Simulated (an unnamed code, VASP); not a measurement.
# In in two plane-wave programs, part 2 of 2

Aim: how closely do two programs agree when they are given the same cell, functional and k mesh? The cell is taken from a series of runs on this material, whose earlier steps may have relaxed, scaled, displaced or heated it; both programs get it as it stands.

VASP 6.6.1 and the unnamed code.

So far: Starting point; VASP: elastic constants, PBE.

**3. The unnamed code: elastic constants, PBE**

Level of this step: the unnamed code beside VASP: Kohn-Sham DFT, plane waves, PBE (unnamed code).

The unnamed code runs on its default PAW (the set named soft_2) files.

The same cell, functional, mesh and smearing now go to the unnamed code, which takes its cutoff from its data sets.

input.yaml

```yaml
crystal:
  lattice:
    - [-1.6728236636, 1.6728236636, 2.4616185195]
    - [1.6728236636, -1.6728236636, 2.4616185195]
    - [1.6728236636, 1.6728236636, -2.4616185195]
  atoms:
    - { symbol: In, position: [0.0, 0.0, 0.0] }
kpoints:
  mp_grid: { grid: [22, 22, 22] }
hamiltonian:
  xc: pbe
scf:
  occupations: { method: fermi_dirac, width: 0.15 }
output:
  forces: true
  stress: true
  eigenvalues: true
elastic:
  mode: relaxed_ion
  amplitude: 0.01
```

On the command line:

```sh
$ dft run input.yaml --threads 8 --pin off --max-ram 14336MiB --backend cpu --events-out ev --progress --plain --runs-dir out
```

Numbers of over 12 decimals in the logs are rounded to 6 here.

The log of the run:

```text
band count auto-derived: 12 (N_el = 13.0; filled up to band 7; 11 by the electrons, moments and atoms)
Engine: dft, aarch64-unknown-linux-gnu
Pseudopotentials: kind: paw
Pseudopotential: In, paw, valence charge 13, recommended cutoff 420 eV (normal), In.paw
Functional definition: PBE
  parameter kappa = 0.804
  parameter beta = 0.066725
  exchange = pbe_x(kappa = kappa, mu = beta*pi^2/3)
  correlation = pbe_c(beta = beta)
Crystal: 1 atoms, lattice volume = 27.554 Å³
Basis set: ecut = 420 eV, 533 PW (Γ), exchange–correlation on 48×48×48 points (8 copies of the dense FFT grid, shifted against one another)
Bands: 12, of which v1, the nominal top of the filled ones, is band 7 counted from 1 (6 counted from 0)
Symmetry: 16 space group operations
Space group: I4/mmm (ITA 139), of the structure as read, at distance tolerance 3.0e-5 Å
k-points: 834 of 10648
Non-local potential: In, projectors of the file, l = 0: 2, l = 1: 2, l = 2: 2, l = 3: 2
PAW form: soft (Blöchl's): semilocal exchange-correlation on the pseudo side does not see the compensation charge
PAW one-centre angular grid: In, 590 points (default); XC on 64 Gauss nodes
Initial density: superposition of atomic densities (neutral atoms: chi_scale 0, normalization atom), corrected by the library's trained network
Initial wavefunctions: pseudopotential atomic-orbital guess
Functional: x = pbe(κ = 0.804, μ = 0.219515), c = pbe(β = 0.066725)
SCF iter   1: F=—  HF=-5597.863500 eV  |F-HF|=—  |Δ(HF+E_count)|=         —  Δρ=1.08e-3  dr2=1.97e-4  ethr=1.77e-3  ⟨swp⟩=5.0  Hψ=57101  notcnv=0
preconditioner: auto → none  [metal: Δε(μ)=0.014 eV  Ē_g=20.905 eV  σ=0.150 eV  W_gap=0.02  n_scr=8 (ndim 8)  ℏωp=25.5 eV  f_vac=0.000  D(μ)=0.48/eV (n_scr^D=0)  sad-step TF]
SCF iter   2: F=—  HF=-5597.863092 eV  |F-HF|=—  |Δ(HF+E_count)|=   4.08e-4  Δρ=5.78e-4  dr2=8.57e-5  ethr=1.52e-6  ⟨swp⟩=2.0  Hψ=21236  notcnv=0
SCF iter   3: F=—  HF=-5597.863128 eV  |F-HF|=—  |Δ(HF+E_count)|=   3.57e-5  Δρ=4.99e-4  dr2=4.55e-5  ethr=6.59e-7  ⟨swp⟩=2.0  Hψ=15057  notcnv=0
SCF iter   4: F=—  HF=-5597.863104 eV  |F-HF|=—  |Δ(HF+E_count)|=   2.34e-5  Δρ=1.41e-4  dr2=3.37e-6  ethr=3.50e-7  ⟨swp⟩=2.5  Hψ=15174  notcnv=0
SCF iter   5: F=—  HF=-5597.863103 eV  |F-HF|=—  |Δ(HF+E_count)|=   1.64e-6  Δρ=9.58e-5  dr2=1.56e-6  ethr=2.59e-8  ⟨swp⟩=2.0  Hψ=15062  notcnv=0
SCF iter   6: F=—  HF=-5597.863102 eV  |F-HF|=—  |Δ(HF+E_count)|=   9.95e-7  Δρ=4.48e-5  dr2=3.28e-7  ethr=1.20e-8  ⟨swp⟩=2.0  Hψ=14269  notcnv=0
SCF iter   7: F=—  HF=-5597.863102 eV  |F-HF|=—  |Δ(HF+E_count)|=   2.01e-7  Δρ=9.55e-6  dr2=1.45e-8  ethr=2.52e-9  ⟨swp⟩=2.0  Hψ=13789  notcnv=0
SCF iter   8: F=—  HF=-5597.863102 eV  |F-HF|=—  |Δ(HF+E_count)|=   9.85e-9  Δρ=9.70e-7  dr2=1.54e-10  ethr=1.12e-10  ⟨swp⟩=2.0  Hψ=13816  notcnv=0
SCF iter   9: F=—  HF=-5597.863102 eV  |F-HF|=—  |Δ(HF+E_count)|=  1.32e-10  Δρ=4.02e-8  dr2=2.14e-13  ethr=1.18e-12  ⟨swp⟩=2.0  Hψ=14911  notcnv=0
SCF iter  10: F=-5597.863102 eV  HF=-5597.863102 eV  |F-HF|=0.00e0  |Δ(HF+E_count)|=  9.09e-13  Δρ=1.14e-9  dr2=1.93e-16  ethr=1.00e-12  ⟨swp⟩=5.4  Hψ=33907  notcnv=0
SCF 1 converged in 10 iterations: F = -5597.863102 eV  dr2 = 1.93e-16
  greatest PAW one-centre occupation: 0.982 electrons in one spin orbital (limit 2), on the In atom at site 0 (counted from 0), in its partial waves of l = 2
Crystal: 1 atoms, lattice volume = 27.003 Å³
Symmetry: 8 space group operations
k-points: 1530 of 10648
Initial density: handed on by an earlier stage of this run
Initial wavefunctions: those handed on with the density
[...]
preconditioner: auto → none  [metal: Δε(μ)=0.001 eV  Ē_g=21.033 eV  σ=0.150 eV  W_gap=0.00  n_scr=8 (ndim 8)  ℏωp=25.8 eV  f_vac=0.000  D(μ)=0.46/eV (n_scr^D=0)]
[...]
SCF 14 converged in 7 iterations: F = -5597.863063 eV  dr2 = 7.12e-15
[...]
SCF iter   5: F=—  HF=-5597.863063 eV  |F-HF|=—  |Δ(HF+E_count)|=  1.18e-11  Δρ=4.84e-8  dr2=3.17e-13  ethr=2.52e-13 (applied; sched 1.00e-12)  ⟨swp⟩=2.3  Hψ=22585  notcnv=0  defer=359
SCF iter   6: F=-5597.863063 eV  HF=-5597.863063 eV  |F-HF|=1.82e-12  |Δ(HF+E_count)|=  1.82e-12  Δρ=4.60e-9  dr2=1.82e-15  ethr=1.00e-12  ⟨swp⟩=4.1  Hψ=51464  notcnv=0
SCF 15 converged in 6 iterations: F = -5597.863063 eV  dr2 = 1.82e-15
SCF iter   1: F=—  HF=-5597.863092 eV  |F-HF|=—  |Δ(HF+E_count)|=         —  Δρ=3.00e-6  dr2=1.21e-10  ethr=1.00e-12  ⟨swp⟩=10.0  Hψ=154769  notcnv=0  defer=135
preconditioner: auto → none  [metal: Δε(μ)=0.005 eV  Ē_g=20.914 eV  σ=0.150 eV  W_gap=0.01  n_scr=8 (ndim 8)  ℏωp=25.5 eV  f_vac=0.000  D(μ)=0.48/eV (n_scr^D=0)]
SCF iter   2: F=—  HF=-5597.863092 eV  |F-HF|=—  |Δ(HF+E_count)|=   1.41e-8  Δρ=1.50e-6  dr2=2.87e-11  ethr=9.28e-13 (applied; sched 1.00e-12)  ⟨swp⟩=1.0  Hψ=30625  notcnv=0  defer=139
SCF iter   3: F=—  HF=-5597.863092 eV  |F-HF|=—  |Δ(HF+E_count)|=   4.70e-9  Δρ=6.58e-8  dr2=5.57e-13  ethr=2.21e-13 (applied; sched 1.00e-12)  ⟨swp⟩=1.0  Hψ=17759  notcnv=0  defer=237
SCF iter   4: F=-5597.863092 eV  HF=-5597.863092 eV  |F-HF|=1.82e-12  |Δ(HF+E_count)|=  5.46e-12  Δρ=1.17e-8  dr2=7.19e-15  ethr=1.00e-12  ⟨swp⟩=4.1  Hψ=55175  notcnv=0
[...]
SCF converged after 10 iterations
Free energy (F): -5597.863102 eV
Harris-Foulkes:  -5597.863102 eV  (|F-HF|=0.00e0)
Internal energy: -5597.827465 eV  (E = F + TS)
E sigma→0 (E₀):  -5597.845284 eV
Entropy (-TS):   -0.035636 eV (-35.636 meV/atom)
Fermi energy:    9.551532 eV
--- Per-component energies (eV) ---
  E_band       = -31.890726
  E_kinetic    = 240.826784
  E_local      = -1106.408312  (includes V_loc(G=0)·N_el)
  E_nonlocal   = 366.033415
  E_hartree    = 433.038751
  E_xc         = -215.799542
  E_vxc        = -99.690990  (∫ρ·V_xc dr)
  E_paw        = -4151.996749  (= ΣΔE_a)
  E_vpaw       = -298.729149  (= ΣTr[D̂ρ^β])
  E_aug_tail   = 0.000025  (compensation charges beyond the density's cutoff)
  E_ewald      = -1163.521837
  E_smearing   = -0.035636  (= −TS)
  E_closure    = -0.000000  (closes the sum)
  Σ components = -5597.863102   (vs F -5597.863102, Δ=0.00e0)
--- Forces (eV/Å), atoms counted from 1 ---
  atom   1  In    -0.00000000     0.00000000     0.00000000
  max |Σ_I F_I| component: 8.63e-32 eV/Å
--- Stress (GPa, compression-positive) ---
       -0.001914      -0.000000      -0.000000
       -0.000000      -0.001914       0.000000
       -0.000000       0.000000      -0.000924
  P = ⅓ Tr σ = -0.0016 GPa (-0.016 kbar)
--- Band table (eV; the first three rows and the last of 834) ---
  k-point 0: bands = [... 3 lower, -4.9143, -4.8661, 0.3543, 19.6345, 19.6345, 19.7260, 20.9640, 23.0598, ... 1 higher]
  k-point 1: bands = [... 3 lower, -4.9128, -4.8687, 0.4137, 19.2341, 19.3306, 19.3984, 20.6291, 23.5306, ... 1 higher]
  k-point 2: bands = [... 3 lower, -4.9112, -4.8743, 0.5921, 18.3878, 18.4962, 18.8141, 19.9890, 24.0152, ... 1 higher]
  k-point 833: bands = [... 3 lower, -4.7241, -4.7241, 6.9271, 7.2534, 13.8315, 13.8315, 17.0711, 17.2427, ... 1 higher]
--- Elastic constants: 4 strain directions × 4 members + reference (group order 16) ---
  dense FFT box of the reference and of every strained cell: 24×24×24
  strains applied: 11, 33, 23, 12; error gains: componentwise 1.00 (the most a stress slope's error grows in a printed constant), spectral 1.41 (1 for all six strains in a standard setting)
  C = ∂σ_k/∂η_j (tension-positive GPa; Voigt order 11 22 33 23 13 12):
        44.800     25.008     34.339      0.000     -0.000      0.000
        25.008     44.800     34.339      0.000     -0.000      0.000
        34.333     34.333     36.851     -0.000     -0.000      0.000
        -0.000     -0.000     -0.000      7.105      0.000      0.000
        -0.000      0.000      0.000     -0.000      7.105      0.000
         0.000     -0.000     -0.000      0.000     -0.000      1.064
  reference stress σ⁰ (GPa):      0.002      0.002      0.001     -0.000      0.000      0.000
  C* (energy form; C + prestress term) asymmetry max|C*_kj − C*_jk| = 7.516e-3 GPa — a small one proves nothing (zero by symmetry where the batch's group is 432, −43m or m−3m); a large one is finite-difference/SCF noise where every solve meets its electron count
  moduli (Voigt/Reuss/Hill, GPa): K = 34.87/34.80/34.83   G = 5.24/2.18/3.71   E = 10.74   ν = 0.449
  mechanically stable: yes (min eigenvalue of sym C = 1.06 GPa)
  strain η (Voigt 11):  stress-route row diagonal C_11 = 44.80 GPa, energy-path curvature d²(F+E_count+ΔE)/dδ²/Ω₀ = 44.80 GPa
    cells at ±δ against ±2δ: C11 44.94 and 45.36 GPa, apart by 0.94 % of the column's largest entry
         δ    σ_11 (GPa)             F (eV)   n_scf  n_hpsi   n_pw
    -2.000e-2      -1.0111       -5597.8614341       7  368634    544   relax 0 steps, max|allowed force component| 0.00e0 eV/Å
    -1.000e-2      -0.4740       -5597.8627028       4  291728    548   relax 0 steps, max|allowed force component| 0.00e0 eV/Å
     1.000e-2       0.4248       -5597.8627285       4  301521    555   relax 0 steps, max|allowed force component| 0.00e0 eV/Å
     2.000e-2       0.8033       -5597.8616678       6  328375    561   relax 0 steps, max|allowed force component| 0.00e0 eV/Å
  strain η (Voigt 33):  stress-route row diagonal C_33 = 36.85 GPa, energy-path curvature d²(F+E_count+ΔE)/dδ²/Ω₀ = 36.86 GPa
    cells at ±δ against ±2δ: C33 36.78 and 36.57 GPa, apart by 0.57 % of the column's largest entry
         δ    σ_33 (GPa)             F (eV)   n_scf  n_hpsi   n_pw
    -2.000e-2      -0.7774       -5597.8617831       6  194043    541   relax 0 steps, max|allowed force component| 0.00e0 eV/Å
    -1.000e-2      -0.3799       -5597.8627775       4  172566    548   relax 0 steps, max|allowed force component| 0.00e0 eV/Å
     1.000e-2       0.3557       -5597.8627916       4  166531    555   relax 0 steps, max|allowed force component| 0.00e0 eV/Å
     2.000e-2       0.6854       -5597.8618936       6  180447    568   relax 0 steps, max|allowed force component| 0.00e0 eV/Å
  strain η (Voigt 23):  stress-route row diagonal C_44 = 7.10 GPa, energy-path curvature d²(F+E_count+ΔE)/dδ²/Ω₀ = 7.11 GPa
    cells at ±δ against ±2δ: C44 7.10 and 7.08 GPa, apart by 0.24 % of the column's largest entry
         δ    σ_23 (GPa)             F (eV)   n_scf  n_hpsi   n_pw
    -2.000e-2      -0.1416       -5597.8628570       7  652673    554   relax 0 steps, max|allowed force component| 0.00e0 eV/Å
    -1.000e-2      -0.0710       -5597.8630400       3  526163    553   relax 0 steps, max|allowed force component| 0.00e0 eV/Å
     1.000e-2       0.0710       -5597.8630400       3  506956    553   relax 0 steps, max|allowed force component| 0.00e0 eV/Å
     2.000e-2       0.1416       -5597.8628570       5  567325    554   relax 0 steps, max|allowed force component| 0.00e0 eV/Å
  strain η (Voigt 12):  stress-route row diagonal C_66 = 1.06 GPa, energy-path curvature d²(F+E_count+ΔE)/dδ²/Ω₀ = 1.06 GPa
    cells at ±δ against ±2δ: C66 1.09 and 1.17 GPa, apart by 7.79 % of the column's largest entry
         δ    σ_12 (GPa)             F (eV)   n_scf  n_hpsi   n_pw
    -2.000e-2      -0.0235       -5597.8630629       7  362102    553   relax 0 steps, max|allowed force component| 0.00e0 eV/Å
    -1.000e-2      -0.0109       -5597.8630916       4  295602    553   relax 0 steps, max|allowed force component| 0.00e0 eV/Å
     1.000e-2       0.0109       -5597.8630916       4  285776    553   relax 0 steps, max|allowed force component| 0.00e0 eV/Å
     2.000e-2       0.0235       -5597.8630629       6  305258    553   relax 0 steps, max|allowed force component| 0.00e0 eV/Å
```

It took 99 s on 8 threads of Arm Neoverse N1, shared host; peak memory 1.2 GiB.

Reading the cycles: dr2 is the Hartree energy of the density residual (eV), the measure of convergence; HF is the Harris–Foulkes estimate of the energy, which meets the free energy F at convergence.

**4. Comparison**

Known differences besides the potentials themselves: the cutoff is 420 eV in the unnamed code and 500 eV in VASP; VASP takes each elastic constant from one size of strain, the unnamed code from those that its log lists. Total energies have different zeros and are not compared.

Compared:

| quantity | unnamed code | VASP | difference |
| --- | --- | --- | --- |
| C11 (GPa) | 44.8 | 44.5 | +0.56 % |
| C22 (GPa) | 44.8 | 44.5 | +0.56 % |
| C33 (GPa) | 36.9 | 36.2 | +1.66 % |
| C12 (GPa) | 25.0 | 24.7 | +1.20 % |
| C13 (GPa) | 34.3 | 34.1 | +0.64 % |
| C23 (GPa) | 34.3 | 34.1 | +0.64 % |
| C44 (GPa) | 7.1 | 7.0 | +1.78 % |
| C55 (GPa) | 7.1 | 7.0 | +1.78 % |
| C66 (GPa) | 1.1 | 1.0 | +8.53 % |

**5. Outcome**

| Property | Result |
| --- | --- |
| difference in C66 (elastic constants, PBE) | 8.5 % |

**Reading.** The difference in C66 is 8.5 % (elastic constants, PBE), beyond the 5 % picked in this series as the mark of a large difference. Such differences can come from data sets, numerical settings and the points named under the comparisons, not from the functional's error against experiment.

[Lines on the potential files, build, host, timing and source positions are cut from VASP's logs without a mark.]

[Logs are printed without paths, hosts, clocks, repeated set-up lines and the standing remarks that a program may print on its own settings, such as how far it seeks lower states.]

[Hosts, paths, dates, database ids (printed as entryN), source tags and the programs' standing remarks are cut or masked in the printed files.]

[VASP runs that did not converge can be left out without a line of their own.]
